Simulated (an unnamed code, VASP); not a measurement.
KPdN: VASP beside the unnamed code

```
Pd K N
1.0
     3.76301    0.00000    0.00000
     0.00000    9.09220    0.00000
    -0.00674    0.00000    3.77543
Pd K N
2 2 2
Direct
  0.49765 0.50089 0.49922
  0.49895 0.99842 0.50758
  0.00132 0.74698 0.99848
  0.00680 0.25073 0.00298
  0.99332 0.50374 0.49349
  0.50682 0.00251 0.98564
```

Change from the starting cell: atoms moved at random, drawn with an rms of 0.05 Å.

Alike in both runs: task single point; functional PBE; k mesh 7 × 3 × 7; occupations fermi-dirac, width 0.05 eV; no spin polarisation.

|  | VASP | unnamed code |
| --- | --- | --- |
| version | VASP 6.6.1 | unnamed code |
| potentials or method | VASP PAW PBE potentials, release 64 (Pd, K_sv, N) | unnamed-code PAW |
| plane-wave cutoff (eV) | 520 | 420 |
| valence electrons in the cell | 48 | 64 |

The unnamed code gave:

| Property | Result |
| --- | --- |
| gap on the k mesh at the Fermi level (eV) | none |
| pressure (GPa) | -0.4 |
| largest component of the traceless stress (GPa) | 0.50 |
| rms of the force components (eV/Å) | 0.858 |

Question: Estimate VASP's values.

Answer: gap on the k mesh at the Fermi level (eV): none; pressure (GPa): -0.6; largest component of the traceless stress (GPa): 0.60; rms of the force components (eV/Å): 0.845.

Atom by atom the forces differ by 0.014 eV/Å (rms over components). A gap of «none» marks a metal or a gap that the smearing closes. The two sets of potentials don't hold the same shells in valence.

How long it took:

|  | VASP | unnamed code |
| --- | --- | --- |
| wall time | not given | 46 s |
| run on | 1 core | 2 threads |
| processor | AMD EPYC 7R13 (Zen 3) | Intel Xeon at 2.5 GHz (Skylake/Cascade Lake) |
| launch command | `mpirun -np 1 vasp_std > vasp.out` | `dft run input.yaml --threads 2 --pin off --max-ram 5120MiB --backend cpu --events-out ev --progress --plain --runs-dir out` |

Each time is that of a single run on a host shared with other jobs, which can slow it. A run may also have computed things that aren't shown. The unnamed code was a development build.
